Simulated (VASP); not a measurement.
# Nb4GaSe8 (P1) in VASP: relaxation of the atoms with PBEsol

Aim: the relaxation of the atoms of Nb4GaSe8 with PBEsol.

Program: VASP 6.6.1. These are calculated values, not measurements. Logs are shortened: lines on timing, memory, paths and dates and some standing lists are left out, and cuts for length are marked.

**1. The cell of the first run**

The typed cell holds 13 atoms: a = 7.368 Å, b = 7.368 Å, c = 7.368 Å, α = 60.00°, β = 60.00°, γ = 60.00°.

**2. Relaxation of the atoms, PBEsol**

Input file INCAR:

```
  ALGO = Normal
  EDIFF = 1E-6
  EDIFFG = -0.02
  ENCUT = 520
  GGA = PS
  IBRION = 2
  ISIF = 2
  ISMEAR = -1
  KPAR = 4
  LASPH = T
  LCHARG = F
  LREAL = F
  LWAVE = F
  NELM = 60
  NSW = 80
  PREC = Accurate
  SIGMA = 0.05
```

Input file KPOINTS:

```
k-points
0
Gamma
  3 3 3
```

Input file POSCAR:

```
Nb4GaSe8
1.0
    0.0000000000      5.2100000000      5.2100000000
    5.2100000000      0.0000000000      5.2100000000
    5.2100000000      5.2100000000      0.0000000000
Nb Ga Se
4 1 8
Direct
    0.3994801792      0.3959831942      0.3975554641
    0.8184379121      0.3925117218      0.3950486132
    0.3974654894      0.4009504714      0.8065819705
    0.4031155036      0.8089788639      0.3932500294
   -0.0014821030      0.0013151483      0.0011780971
    0.6436077858      0.6368781333      0.6347405114
    0.0916660766      0.6354766631      0.6378572731
    0.6321569976      0.6293142696      0.0951601479
    0.6418256425      0.0926356159      0.6325568445
    0.1406245166      0.1342876512      0.1262760089
    0.5975576565      0.1357736498      0.1329799581
    0.1426748521      0.1339368252      0.5874403943
    0.1406681908      0.5908219996      0.1365724436
```

Potentials or basis: VASP PAW PBE potentials, release 64 (Nb_sv, Ga_d, Se).

Launch:

```sh
$ cat potpaw_PBE.64/Nb_sv/POTCAR potpaw_PBE.64/Ga_d/POTCAR potpaw_PBE.64/Se/POTCAR > POTCAR
$ mpirun -np 4 vasp_std > vasp.out
```

OUTCAR:

```text
EDIFF = 1E-6
   EDIFFG = -0.02
   ENCUT = 520
   GGA = PS
   IBRION = 2
   ISIF = 2
   ISMEAR = -1
   LASPH = T
   LREAL = F
   NELM = 60
   NSW = 80
   PREC = Accurate

 ion  position               nearest neighbor table
   1  0.399  0.396  0.398-   8 2.48   9 2.53   7 2.55  13 2.75  12 2.75  11 2.77   3 3.02   4 3.04

   2  0.818  0.393  0.395-   9 2.52   8 2.57   6 2.57  12 2.74  13 2.75  10 2.78
   3  0.397  0.401  0.807-   7 2.52   9 2.56   6 2.56  13 2.76  10 2.76  11 2.78   1 3.02   4 3.03

   4  0.403  0.809  0.393-   8 2.53   6 2.56   7 2.58  12 2.75  11 2.76  10 2.79   3 3.03   1 3.04

   5  0.999  0.001  0.001-  10 2.41  11 2.41  13 2.47  12 2.49
   6  0.644  0.637  0.635-   4 2.56   3 2.56   2 2.57
   7  0.092  0.635  0.638-   3 2.52   1 2.55   4 2.58
   8  0.632  0.629  0.095-   1 2.48   4 2.53   2 2.57
   9  0.642  0.093  0.633-   2 2.52   1 2.53   3 2.56
  10  0.141  0.134  0.126-   5 2.41   3 2.76   2 2.78   4 2.79
  11  0.598  0.136  0.133-   5 2.41   4 2.76   1 2.77   3 2.78
  12  0.143  0.134  0.587-   5 2.49   2 2.74   4 2.75   1 2.75
  13  0.141  0.591  0.137-   5 2.47   2 2.75   1 2.75   3 2.76

  LATTYP: Found a face centered cubic cell.
 ALAT       =    10.4200000000

  Lattice vectors:

 A1 = (   0.0000000000,   5.2100000000,   5.2100000000)
 A2 = (   5.2100000000,   0.0000000000,   5.2100000000)
 A3 = (   5.2100000000,   5.2100000000,   0.0000000000)

Analysis of symmetry for initial positions (statically):
=====================================================================
 Subroutine PRICEL returns:
 Original cell was already a primitive cell.

 Routine SETGRP: Setting up the symmetry group for a
 face centered cubic supercell.

 Subroutine GETGRP returns: Found  1 space group operations
 (whereof  1 operations were pure point group operations)
 out of a pool of 48 trial point group operations.

The static configuration has the point symmetry C_1 .

Analysis of symmetry for dynamics (positions and initial velocities):
=====================================================================
 Subroutine PRICEL returns:
 Original cell was already a primitive cell.

 Routine SETGRP: Setting up the symmetry group for a
 face centered cubic supercell.

 Subroutine GETGRP returns: Found  1 space group operations
 (whereof  1 operations were pure point group operations)
 out of a pool of 48 trial point group operations.

The dynamic configuration has the point symmetry C_1 .

 Subroutine INISYM returns: Found  1 space group operations
 (whereof  1 operations are pure point group operations),
 and found     1 'primitive' translations

----------------------------------------------------------------------------------------

                                     Primitive cell

  volume of cell :     282.8415

  direct lattice vectors                    reciprocal lattice vectors
     0.000000000  5.210000000  5.210000000    -0.095969290  0.095969290  0.095969290
     5.210000000  0.000000000  5.210000000     0.095969290 -0.095969290  0.095969290
     5.210000000  5.210000000  0.000000000     0.095969290  0.095969290 -0.095969290

  length of vectors
     7.368052660  7.368052660  7.368052660     0.166223686  0.166223686  0.166223686

  position of ions in fractional coordinates (direct lattice)
     0.399480179  0.395983194  0.397555464
     0.818437912  0.392511722  0.395048613
     0.397465489  0.400950471  0.806581970
     0.403115504  0.808978864  0.393250029
     0.998517897  0.001315148  0.001178097
     0.643607786  0.636878133  0.634740511
     0.091666077  0.635476663  0.637857273
     0.632156998  0.629314270  0.095160148
     0.641825643  0.092635616  0.632556845
     0.140624517  0.134287651  0.126276009
     0.597557657  0.135773650  0.132979958
     0.142674852  0.133936825  0.587440394
     0.140668191  0.590822000  0.136572444

  ion indices of the primitive-cell ions
   primitive index   ion index
                 1           1
                 2           2
                 3           3
                 4           4
                 5           5
                 6           6
                 7           7
                 8           8
                 9           9
                10          10
                11          11
                12          12
                13          13

----------------------------------------------------------------------------------------

 KPOINTS: k-points

Automatic generation of k-mesh.
 Grid dimensions read from file:
 generate k-points for:    3    3    3

 Generating k-lattice:

  Cartesian coordinates                     Fractional coordinates (reciprocal lattice)
    -0.031989763  0.031989763  0.031989763     0.333333333  0.000000000  0.000000000
     0.031989763 -0.031989763  0.031989763     0.000000000  0.333333333  0.000000000
     0.031989763  0.031989763 -0.031989763     0.000000000  0.000000000  0.333333333

  Length of vectors
     0.055407895  0.055407895  0.055407895

  Shift w.r.t. Gamma in fractional coordinates (k-lattice)
     0.000000000  0.000000000  0.000000000

 Subroutine IBZKPT returns following result:
 ===========================================

 Found     14 irreducible k-points:

 Following reciprocal coordinates:
            Coordinates               Weight
  0.000000  0.000000  0.000000      1.000000
  0.333333  0.000000  0.000000      2.000000
  0.000000  0.333333  0.000000      2.000000
  0.000000  0.000000  0.333333      2.000000
  0.333333  0.333333  0.333333      2.000000
  0.333333  0.333333  0.000000      2.000000
  0.000000  0.333333  0.333333      2.000000
  0.333333  0.000000  0.333333      2.000000
 -0.333333  0.333333  0.000000      2.000000
  0.000000 -0.333333  0.333333      2.000000
  0.333333  0.000000 -0.333333      2.000000
  0.333333  0.333333 -0.333333      2.000000
 -0.333333  0.333333 -0.333333      2.000000
  0.333333 -0.333333 -0.333333      2.000000
   k-points           NKPTS =     14   k-points in BZ     NKDIM =     14   number of bands    NBANDS=     67
   number of dos      NEDOS =    301   number of ions     NIONS =     13
   total plane-waves  NPLWV = 175616
   dimension x,y,z NGX =    56 NGY =   56 NGZ =   56
   dimension x,y,z NGXF=   112 NGYF=  112 NGZF=  112
   ions per type =               4   1   8
   NGX,Y,Z   is equivalent  to a cutoff of  12.64, 12.64, 12.64 a.u.
   NGXF,Y,Z  is equivalent  to a cutoff of  25.27, 25.27, 25.27 a.u.
 SYSTEM =  unknown system
   PREC   = accura    normal or accurate (medium, high low for compatibility)
   ISTART =      0    job   : 0-new  1-cont  2-samecut
   ICHARG =      2    charge: 1-file 2-atom 10-const
   ISPIN  =      1    spin polarized calculation?
   LNONCOLLINEAR =      F non collinear calculations
   LSORBIT =      F    spin-orbit coupling
   LASPH  =      T    aspherical Exc in radial PAW
   ENCUT  =  520.0 eV  38.22 Ry    6.18 a.u.  13.70 13.70 13.70*2*pi/ulx,y,z
   NELM   =     60;   NELMIN=  2; NELMDL= -5     # of ELM steps
   EDIFF  = 0.1E-05   stopping-criterion for ELM
   LREAL  =      F    real-space projection
   EDIFFG = -.2E-01   stopping-criterion for IOM
   NSW    =     80    number of steps for IOM
   IBRION =      2    ionic relax: 0-MD 1-quasi-New 2-CG
   NFREE  =      1    steps in history (QN), initial steepest desc. (CG)
   ISIF   =      2    stress and relaxation
   ISYM   =      2    0-nonsym 1-usesym 2-fastsym
   POTIM  = 0.5000    time-step for ionic-motion
   TEBEG  =    0.0;   TEEND  =   0.0 temperature during run
   PSTRESS=    0.0 pullay stress
   NELECT =     113.0000    total number of electrons
   NUPDOWN=      -1.0000    fix difference up-down
   EMIN   =  10.00;   EMAX   =-10.00  energy-range for DOS
   EFERMI =   0.00;   METHOD = LEGACY
   ISMEAR =    -1;   SIGMA  =   0.05  broadening in eV -4-tet -1-fermi 0-gaus
   EFERMI_NEDOS =   21; number of points for ismear=-14 and -15
   IALGO  =     38    algorithm
   IMIX   =      4    mixing-type and parameters
     AMIX     =   0.40;   BMIX     =  1.00
     AMIX_MAG =   1.60;   BMIX_MAG =  1.00
  volume/ion in A,a.u.               =      21.76       146.82
  Fermi-wavevector in a.u.,A,eV,Ry     =   1.205739  2.278516 19.780234  1.453806
  Thomas-Fermi vector in A             =   2.341426
   LORBIT       =      0    0 simple, 1 ext, 2 COOP (PROOUT), +10 PAW based schemes
   GGA     = PS    functional components
   LHFCALC =     F    Hartree Fock is set to
   AEXX    =    0.0000 exact exchange contribution
   IVDW    =     0    specifies the selected vdW correction
   LEPSILON=     F    determine dielectric tensor
   LRPA    =     F    only Hartree local field effects (RPA)
 conjugate gradient relaxation of ions
 non-spin polarized calculation
  energy-cutoff  :      520.00
  volume of cell :      282.84
 maximum number of plane-waves:      7631
   NGX = 27   NGY = 27   NGZ = 27

--------------------------------------- Ionic step        1  -------------------------------------------

 number of electron     113.0000007 magnetization

 Free energy of the ion-electron system (eV)
  ---------------------------------------------------
  ext. energy  EPLUGINS =         0.00000000
  ---------------------------------------------------
  free energy    TOTEN  =       -88.85545046 eV

  energy without entropy =      -88.80071924  energy(sigma->0) =      -88.82808485

------------------------ aborting loop because EDIFF is reached ----------------------------------------

  FORCE on cell =-STRESS in cart. coord.  units (eV):
  Direction    XX          YY          ZZ          XY          YZ          ZX
  --------------------------------------------------------------------------------------
  -------------------------------------------------------------------------------------
  Total       -4.0701921     -3.5555996     -2.2927436     -0.1085012      0.2936627     -0.1911435
  in kB      -23.0559129    -20.1409643    -12.9874206     -0.6146133      1.6634748     -1.0827467
  external PRESSURE =     -18.7280993 kB  Pullay stress =       0.0000000 kB
[... 122 lines left out ...]
  FREE ENERGIE OF THE ION-ELECTRON SYSTEM (eV)
  ---------------------------------------------------
  free  energy   TOTEN  =       -88.9250508540 eV

  energy  without entropy=      -88.8701622982  energy(sigma->0) =      -88.89760658

[... ionic steps 4 to 7 ...]

--------------------------------------- Ionic step        8  -------------------------------------------

 number of electron     113.0000010 magnetization

------------------------ aborting loop because EDIFF is reached ----------------------------------------

  FORCE on cell =-STRESS in cart. coord.  units (eV):
  Direction    XX          YY          ZZ          XY          YZ          ZX
  --------------------------------------------------------------------------------------
  -------------------------------------------------------------------------------------
  Total       -2.0189394     -2.0297527     -2.0078264     -0.1359954      0.2465696     -0.1304111
  in kB      -11.4364357    -11.4976887    -11.3734852     -0.7703562      1.3967124     -0.7387238
  external PRESSURE =     -11.4358699 kB  Pullay stress =       0.0000000 kB
[... 79 lines left out ...]
  energy  without entropy=      -88.8840218016  energy(sigma->0) =      -88.91108823

--------------------------------------- Ionic step       10  -------------------------------------------

 number of electron     113.0000010 magnetization

 Free energy of the ion-electron system (eV)
  ---------------------------------------------------
  ext. energy  EPLUGINS =         0.00000000
  ---------------------------------------------------
  free energy    TOTEN  =       -88.93855802 eV

  energy without entropy =      -88.88444486  energy(sigma->0) =      -88.91150144

 E-fermi :   5.9635     XC(G=0): -10.4640

 val. band max:        5.9630194585   @ k =   0.0000  -0.3333   0.3333
 cond. band min:       6.0255327977   @ k =   0.0000   0.0000   0.0000
 fundamental gap:      0.0625133392
 Fermi energy:         5.9634865687

 k-point     1 :       0.0000    0.0000    0.0000
  band No.  band energies     occupation
      1     -49.3004      2.00000
      2     -49.2534      2.00000
      3     -49.2267      2.00000
      4     -49.2150      2.00000
      5     -25.7625      2.00000
      6     -25.5286      2.00000
[... 1009 lines left out ...]
  FREE ENERGIE OF THE ION-ELECTRON SYSTEM (eV)
  ---------------------------------------------------
  free  energy   TOTEN  =       -88.9385580181 eV

  energy  without entropy=      -88.8844448630  energy(sigma->0) =      -88.91150144

 reached required accuracy - stopping structural energy minimisation
```

It took 16 min on 4 MPI ranks of AMD EPYC 7R43 (Zen 3), shared host; peak memory 0.57 GiB.

Results:

```
Free energy                  : -88.9386 eV
Energy gained by relaxing    : 6.4 meV/atom
Ionic steps                  : 10
Pressure after relaxing      : -1.2 GPa
Largest force after relaxing : 0.018 eV/Å
Band gap on the k mesh       : zero (an odd number of electrons rules out a gap without spin polarisation)
```

Forces in eV/Å, atoms in the order of the input:
```
Nb  -0.007 -0.008  0.000
Nb   0.001  0.014  0.004
Nb   0.001 -0.006 -0.014
Nb   0.017  0.003 -0.007
Ga  -0.012 -0.008 -0.001
Se   0.000  0.006 -0.016
Se  -0.005 -0.004 -0.003
Se   0.001  0.001  0.014
Se  -0.007 -0.007  0.007
Se  -0.003  0.002  0.010
Se   0.004 -0.011 -0.002
Se   0.004  0.014  0.005
Se   0.006  0.003  0.003
```

The path:
```csv
step,energy change (eV),largest force (eV/Å),pressure (GPa)
1,0.0000,0.7607,-1.87
2,-0.0693,0.2273,-1.13
3,-0.0696,0.2127,-1.07
4,-0.0782,0.0906,-1.14
5,-0.0788,0.0856,-1.15
6,-0.0807,0.0673,-1.17
7,-0.0819,0.0550,-1.19
8,-0.0827,0.0393,-1.14
9,-0.0827,0.0467,-1.14
10,-0.0831,0.0183,-1.17
```

Final structure:
```yaml
crystal:
  lattice:
    - [0.00000, 5.21000, 5.21000]
    - [5.21000, 0.00000, 5.21000]
    - [5.21000, 5.21000, 0.00000]
  atoms:
    - { symbol: Nb, position: [0.39836, 0.39697, 0.39715] }
    - { symbol: Nb, position: [0.81574, 0.39544, 0.39443] }
    - { symbol: Nb, position: [0.40038, 0.39855, 0.80464] }
    - { symbol: Nb, position: [0.40003, 0.80585, 0.39677] }
    - { symbol: Ga, position: [0.00139, 0.00030, 0.99975] }
    - { symbol: Se, position: [0.64141, 0.63423, 0.63150] }
    - { symbol: Se, position: [0.09504, 0.63526, 0.63444] }
    - { symbol: Se, position: [0.63977, 0.63187, 0.09386] }
    - { symbol: Se, position: [0.64007, 0.09453, 0.63222] }
    - { symbol: Se, position: [0.14041, 0.13408, 0.13296] }
    - { symbol: Se, position: [0.59574, 0.13486, 0.13418] }
    - { symbol: Se, position: [0.13951, 0.13323, 0.59294] }
    - { symbol: Se, position: [0.13995, 0.59370, 0.13236] }
```

Levels at points of the mesh, in eV from the Fermi level:
```
           k point  band 54  band 55  band 56  band 57  band 58  band 59  band 60  band 61
(0.00, 0.00, 0.00)    -1.01    -1.00    -0.97     0.06     0.11     0.13     0.64     2.19
```

Caveat: the PAW data sets were made with another functional, which shifts forces and pressure a little; an odd number of electrons without spin polarisation forces a metal; a magnetic or distorted state may lie lower.

The gap in the log of VASP goes by the Fermi energy; the results here count the filled bands.